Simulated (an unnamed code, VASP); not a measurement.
**Rb3BiO3 (P2_13) in two plane-wave programs**

Wanted: the spread between two codes on one cell, functional and k mesh. Of the first pair: The structure shown is the start of the unnamed-code relaxation below; VASP solves that cell, so the two are compared at the walk's first step.

Calculated with the unnamed code; plane waves, with VASP 6.6.1 beside it; PBEsol.

### 1. Starting point

It takes space group P2_13 (No. 198, cubic). Conventional cell: a = 8.789 Å, b = 8.789 Å, c = 8.789 Å, α = 90.00°, β = 90.00°, γ = 90.00°. Rb has 6 O at 2.89 to 3.08 Å nearest. Nearest to Rb lie 6 O at 2.91 to 3.04 Å. Rb has 3 O at 2.75 Å nearest. Bi has 3 O at 2.08 Å nearest. Nearest to O lie 1 Bi at 2.08 Å and 5 Rb at 2.75 to 3.08 Å. Farther neighbours and most contacts between anions are not listed.

### 2. The unnamed code: relaxation, PBEsol

The unnamed code runs on its default PAW (the set named soft_2) files.

The two programs are compared at the cell with which this relaxation starts, whose forces are those of its first step.

File input.yaml:

```yaml
crystal:
  lattice:
    - [8.7889405, 0.0, 0.0]
    - [0.0, 8.7889405, 0.0]
    - [0.0, 0.0, 8.7889405]
  atoms:
    - { symbol: Rb, position: [0.28654037, 0.28654037, 0.28654037] }
    - { symbol: Rb, position: [0.21345963, 0.71345963, 0.78654037] }
    - { symbol: Rb, position: [0.78654037, 0.21345963, 0.71345963] }
    - { symbol: Rb, position: [0.71345963, 0.78654037, 0.21345963] }
    - { symbol: Rb, position: [0.70856525, 0.20856525, 0.29143475] }
    - { symbol: Rb, position: [0.79143475, 0.79143475, 0.79143475] }
    - { symbol: Rb, position: [0.97517106, 0.52482894, 0.47517106] }
    - { symbol: Rb, position: [0.52482894, 0.47517106, 0.97517106] }
    - { symbol: Rb, position: [0.47517106, 0.97517106, 0.52482894] }
    - { symbol: Rb, position: [0.02482894, 0.02482894, 0.02482894] }
    - { symbol: Rb, position: [0.20856525, 0.29143475, 0.70856525] }
    - { symbol: Rb, position: [0.29143475, 0.70856525, 0.20856525] }
    - { symbol: Bi, position: [0.48332624, 0.01667376, 0.98332624] }
    - { symbol: Bi, position: [0.01667376, 0.98332624, 0.48332624] }
    - { symbol: Bi, position: [0.98332624, 0.48332624, 0.01667376] }
    - { symbol: Bi, position: [0.51667376, 0.51667376, 0.51667376] }
    - { symbol: O, position: [0.4393312, 0.00459799, 0.21501111] }
    - { symbol: O, position: [0.9393312, 0.49540201, 0.78498889] }
    - { symbol: O, position: [0.5606688, 0.50459799, 0.28498889] }
    - { symbol: O, position: [0.49540201, 0.78498889, 0.9393312] }
    - { symbol: O, position: [0.00459799, 0.21501111, 0.4393312] }
    - { symbol: O, position: [0.21501111, 0.4393312, 0.00459799] }
    - { symbol: O, position: [0.50459799, 0.28498889, 0.5606688] }
    - { symbol: O, position: [0.99540201, 0.71501111, 0.0606688] }
    - { symbol: O, position: [0.71501111, 0.0606688, 0.99540201] }
    - { symbol: O, position: [0.0606688, 0.99540201, 0.71501111] }
    - { symbol: O, position: [0.28498889, 0.5606688, 0.50459799] }
    - { symbol: O, position: [0.78498889, 0.9393312, 0.49540201] }
basis:
  ecutwfc: 420
  xc_grid: 2
hamiltonian:
  xc: pbesol
kpoints:
  mp_grid: { grid: [3, 3, 3] }
scf:
  occupations: { method: fermi_dirac, width: 0.01 }
  max_iter: 150
output:
  forces: true
  stress: true
relax:
  f_tol: 0.01
  max_steps: 60
  cell: {}
checkpoint:
  write: "../pbesol.run"
  compress: false
  write_wavefunctions: false
  write_every: 100000
```

Started as:

```
> dft run input.yaml --threads 4 --pin off --max-ram 5652MiB --backend cpu --events-out ev --progress --plain --runs-dir out
```

Numbers of over 12 decimals in the logs are rounded to 6 here.

Log:

```text
Engine: dft, aarch64-unknown-linux-gnu
Pseudopotentials: kind: paw
Pseudopotential: Rb, paw, valence charge 9, recommended cutoff 420 eV (normal), Rb.paw
Pseudopotential: Bi, paw, valence charge 15, recommended cutoff 420 eV (normal), Bi.paw
Pseudopotential: O, paw, valence charge 6, recommended cutoff 420 eV (normal), O.paw
Functional definition: PBEsol
  exchange = pbesol_x
  correlation = pbesol_c
Crystal: 28 atoms, lattice volume = 678.906 Å³
Basis set: ecut = 420 eV, 13205 PW (Γ), exchange–correlation on 120×120×120 points (8 copies of the dense FFT grid, shifted against one another)
Bands: 148, of which v1, the nominal top of the filled ones, is band 120 counted from 1 (119 counted from 0)
Symmetry: 12 space group operations
Space group: P213 (ITA 198), of the structure as read, at distance tolerance 8.8e-5 Å
k-points: 4 of 27 (time reversal used)
Non-local potential: Rb, projectors of the file, l = 0: 3, l = 1: 2, l = 2: 2
Non-local potential: Bi, projectors of the file, l = 0: 2, l = 1: 2, l = 2: 2, l = 3: 2
Non-local potential: O, projectors of the file, l = 0: 2, l = 1: 2, l = 2: 1
PAW form: soft (Blöchl's): semilocal exchange-correlation on the pseudo side does not see the compensation charge
PAW frozen core: Rb, regenerated for the run's functional, and the local potential with it (the file was generated under x = pbe(κ = 0.804, μ = 0.219515), c = pbe(β = 0.066725))
PAW frozen core: Bi, regenerated for the run's functional, and the local potential with it (the file was generated under x = pbe(κ = 0.804, μ = 0.219515), c = pbe(β = 0.066725))
PAW frozen core: O, regenerated for the run's functional, and the local potential with it (the file was generated under x = pbe(κ = 0.804, μ = 0.219515), c = pbe(β = 0.066725))
PAW one-centre angular grid: Rb, 110 points (default); XC on 64 Gauss nodes
PAW one-centre angular grid: Bi, 590 points (default); XC on 64 Gauss nodes
PAW one-centre angular grid: O, 110 points (default); XC on 64 Gauss nodes
Initial density: superposition of atomic densities (neutral atoms: chi_scale 0, normalization atom), corrected by the library's trained network
Initial wavefunctions: pseudopotential atomic-orbital guess
Functional: x = pbesol(κ = 0.804, μ = 0.123457), c = pbesol(β = 0.046)
SCF iter   1: F=—  HF=-94309.614058 eV  |F-HF|=—  |Δ(HF+E_count)|=         —  Δρ=1.04e-2  dr2=6.67e-1  ethr=1.77e-3  ⟨swp⟩=7.0  Hψ=2670  notcnv=0  defer=36
preconditioner: auto → Resta (q_TF=auto, 2.294 Å⁻¹)  ε∞=3.0  [insulator: Δε(μ)=3.138 eV  Ē_g=14.736 eV  σ=0.010 eV  W_gap=1.00  n_scr=146 (ndim 8)  ℏωp=20.9 eV  f_vac=0.067  D(μ)=0.00/eV (n_scr^D=0)  ε∞_Penn≈3.0]
SCF iter   2: F=—  HF=-94309.510787 eV  |F-HF|=—  |Δ(HF+E_count)|=   1.03e-1  Δρ=5.40e-3  dr2=1.71e-1  ethr=2.78e-4  ⟨swp⟩=3.0  Hψ=1079  notcnv=0  defer=90
SCF iter   3: F=—  HF=-94309.476427 eV  |F-HF|=—  |Δ(HF+E_count)|=   3.44e-2  Δρ=1.06e-3  dr2=5.66e-3  ethr=7.12e-5  ⟨swp⟩=2.5  Hψ=880  notcnv=0  defer=90
SCF iter   4: F=—  HF=-94309.477058 eV  |F-HF|=—  |Δ(HF+E_count)|=   6.32e-4  Δρ=1.65e-4  dr2=1.78e-4  ethr=2.36e-6  ⟨swp⟩=2.0  Hψ=924  notcnv=0  defer=90
SCF iter   5: F=—  HF=-94309.477216 eV  |F-HF|=—  |Δ(HF+E_count)|=   1.58e-4  Δρ=3.23e-5  dr2=1.08e-5  ethr=7.43e-8  ⟨swp⟩=2.0  Hψ=770  notcnv=0  defer=90
SCF iter   6: F=—  HF=-94309.476911 eV  |F-HF|=—  |Δ(HF+E_count)|=   3.05e-4  Δρ=1.07e-5  dr2=7.46e-7  ethr=4.49e-9  ⟨swp⟩=2.0  Hψ=1004  notcnv=0  defer=90
SCF iter   7: F=-94309.476912 eV  HF=-94309.476912 eV  |F-HF|=5.32e-8  |Δ(HF+E_count)|=   1.02e-6  Δρ=2.35e-6  dr2=4.54e-8  ethr=4.17e-11  ⟨swp⟩=5.0  Hψ=2029  notcnv=0
SCF 1 converged in 7 iterations: F = -94309.476912 eV  dr2 = 4.54e-8
  greatest PAW one-centre occupation: 0.989 electrons in one spin orbital (limit 2), on the Bi atom at site 14 (counted from 0), in its partial waves of l = 2
relax step   1: F+E_penalty+E_count = -94309.47691241 eV  Δ(F+E_penalty+E_count) = +0.000e0 eV  max|allowed force component| = 2.049e-1 eV/Å  Δτ_max = 0.0000 Å  P = -0.809 GPa  Ω = 678.906 Å³  (7 SCF iters, dr2 threshold 1.00e-7 eV, accepted)
[...]
relax step   4: F+E_penalty+E_count = -94309.53076693 eV  Δ(F+E_penalty+E_count) = +1.104e-3 eV  max|allowed force component| = 6.410e-3 eV/Å  Δτ_max = 0.0141 Å  P = -0.014 GPa  Ω = 669.904 Å³  energy of the carried Pulay correction = +1.368e-2 eV  (7 SCF iters, dr2 threshold 8.39e-9 eV, accepted)
[...]
relax step   5: F+E_penalty+E_count = -94309.51713297 eV  Δ(F+E_penalty+E_count) = +1.363e-2 eV  max|allowed force component| = 6.385e-3 eV/Å  Δτ_max = 0.0000 Å  P = -0.047 GPa  Ω = 669.904 Å³  stress off target by 4.69e-2 GPa  SCF on the basis re-selected at this cell (its energy is not comparable with the rows above)  (5 SCF iters)
basis re-selected at this cell: Δ(F+E_penalty+E_count) = +1.363e-2 eV, ΔP = -0.033 GPa vs the last step (what re-selecting the basis moved, of the pressure what is left beyond the Pulay correction that the steps carried, after the strain that the cell walked since its last selection, with what the two solves' SCF thresholds leave and, on support functions, any second-order correction that the steps lacked; it is no m [...]
SCF converged after 5 iterations
Free energy (F): -94309.517133 eV
Harris-Foulkes:  -94309.517133 eV  (|F-HF|=7.28e-11)
Internal energy: -94309.517133 eV  (E = F + TS)
E sigma→0 (E₀):  -94309.517133 eV
Fermi energy:    6.864740 eV
--- Per-component energies (eV) ---
  E_band       = -1405.302149
  E_kinetic    = 5619.629102
  E_local      = -18866.857823  (includes V_loc(G=0)·N_el)
  E_nonlocal   = 4940.064938
  E_hartree    = 6142.231584
  E_xc         = -3031.499473
  E_vxc        = -3341.089155  (∫ρ·V_xc dr)
  E_paw        = -74701.624845  (= ΣΔE_a)
  E_vpaw       = -2041.538969  (= ΣTr[D̂ρ^β])
  E_aug_tail   = 0.026647  (compensation charges beyond the density's cutoff)
  E_ewald      = -14413.753775
  E_core_change = 2.266513  (= ΣΔE_core)
  E_smearing   = -0.000000  (= −TS)
  E_closure    = 0.000000  (closes the sum)
  Σ components = -94309.517133   (vs F -94309.517133, Δ=0.00e0)
--- Forces (eV/Å), atoms counted from 1 ---
  atom   1  Rb    -0.00231460    -0.00231460    -0.00231460
  atom   2  Rb     0.00231460     0.00231460    -0.00231460
  atom   3  Rb    -0.00231460     0.00231460     0.00231460
  atom   4  Rb     0.00231460    -0.00231460     0.00231460
  atom   5  Rb     0.00467815     0.00467815    -0.00467815
  atom   6  Rb    -0.00467815    -0.00467815    -0.00467815
  atom   7  Rb    -0.00284284     0.00284284    -0.00284284
  atom   8  Rb     0.00284284    -0.00284284    -0.00284284
  atom   9  Rb    -0.00284284    -0.00284284     0.00284284
  atom  10  Rb     0.00284284     0.00284284     0.00284284
  atom  11  Rb     0.00467815    -0.00467815     0.00467815
  atom  12  Rb    -0.00467815     0.00467815     0.00467815
  atom  13  Bi    -0.00135985     0.00135985    -0.00135985
  atom  14  Bi     0.00135985    -0.00135985    -0.00135985
  atom  15  Bi    -0.00135985    -0.00135985     0.00135985
  atom  16  Bi     0.00135985     0.00135985     0.00135985
  atom  17  O      0.00638518    -0.00092653     0.00425354
  atom  18  O      0.00638518     0.00092653    -0.00425354
  atom  19  O     -0.00638518    -0.00092653    -0.00425354
  atom  20  O      0.00092653    -0.00425354     0.00638518
  atom  21  O     -0.00092653     0.00425354     0.00638518
  atom  22  O      0.00425354     0.00638518    -0.00092653
  atom  23  O     -0.00092653    -0.00425354    -0.00638518
  atom  24  O      0.00092653     0.00425354    -0.00638518
  atom  25  O      0.00425354    -0.00638518     0.00092653
  atom  26  O     -0.00638518     0.00092653     0.00425354
  atom  27  O     -0.00425354    -0.00638518    -0.00092653
  atom  28  O     -0.00425354     0.00638518     0.00092653
  max |Σ_I F_I| component: 1.25e-17 eV/Å
--- Stress (GPa, compression-positive) ---
       -0.046866      -0.000000       0.000000
       -0.000000      -0.046866      -0.000000
        0.000000      -0.000000      -0.046866
  P = ⅓ Tr σ = -0.0469 GPa (-0.469 kbar)
--- Relaxed structure (4 steps of the walk, 4 accepted, 1 SCFs on fresh bases) ---
  F+E_penalty+E_count = -94309.51713297 eV   max|allowed force component| = 6.385e-3 eV/Å   (the final SCF, on the basis selected at the relaxed cell)
  cell:  # Å, volume = 669.9042 Å³
    - [8.749923, 0, 0]
    - [0, 8.749923, 0]
    - [0, 0, 8.749923]
  atoms:
    - { symbol: Rb, position: [0.285293, 0.285293, 0.285293] }
    - { symbol: Rb, position: [0.214707, 0.714707, 0.785293] }
    - { symbol: Rb, position: [0.785293, 0.214707, 0.714707] }
    - { symbol: Rb, position: [0.714707, 0.785293, 0.214707] }
    - { symbol: Rb, position: [0.710002, 0.210002, 0.289998] }
    - { symbol: Rb, position: [0.789998, 0.789998, 0.789998] }
    - { symbol: Rb, position: [0.977972, 0.522028, 0.477972] }
    - { symbol: Rb, position: [0.522028, 0.477972, 0.977972] }
    - { symbol: Rb, position: [0.477972, 0.977972, 0.522028] }
    - { symbol: Rb, position: [0.022028, 0.022028, 0.022028] }
    - { symbol: Rb, position: [0.210002, 0.289998, 0.710002] }
    - { symbol: Rb, position: [0.289998, 0.710002, 0.210002] }
    - { symbol: Bi, position: [0.484309, 0.015691, 0.984309] }
    - { symbol: Bi, position: [0.015691, 0.984309, 0.484309] }
    - { symbol: Bi, position: [0.984309, 0.484309, 0.015691] }
    - { symbol: Bi, position: [0.515691, 0.515691, 0.515691] }
    - { symbol: O, position: [0.439651, 0.00434283, 0.215814] }
    - { symbol: O, position: [0.939651, 0.495657, 0.784186] }
    - { symbol: O, position: [0.560349, 0.504343, 0.284186] }
    - { symbol: O, position: [0.495657, 0.784186, 0.939651] }
    - { symbol: O, position: [0.00434283, 0.215814, 0.439651] }
    - { symbol: O, position: [0.215814, 0.439651, 0.00434283] }
    - { symbol: O, position: [0.504343, 0.284186, 0.560349] }
    - { symbol: O, position: [0.995657, 0.715814, 0.060349] }
    - { symbol: O, position: [0.715814, 0.060349, 0.995657] }
    - { symbol: O, position: [0.060349, 0.995657, 0.715814] }
    - { symbol: O, position: [0.284186, 0.560349, 0.504343] }
    - { symbol: O, position: [0.784186, 0.939651, 0.495657] }
```

The job ended after 68 s (4 threads of Arm Neoverse V1, shared host).

In the SCF lines HF is the Harris–Foulkes energy and dr2 the Hartree energy of the density residual, in eV; the loop may stop once dr2 is under the threshold and the program's other checks hold. Hψ counts applications of the Hamiltonian.

(Part 1 of 3 ends here.)

[Lines on the potential files, build, host, timing and source positions are cut from VASP's logs without a mark.]

[Logs are printed without paths, hosts, clocks, repeated set-up lines and the standing remarks that a program may print on its own settings, such as how far it seeks lower states.]

[Hosts, paths, dates, database ids (printed as entryN), source tags and the programs' standing remarks are cut or masked in the printed files.]

[VASP runs that did not converge can be left out without a line of their own.]
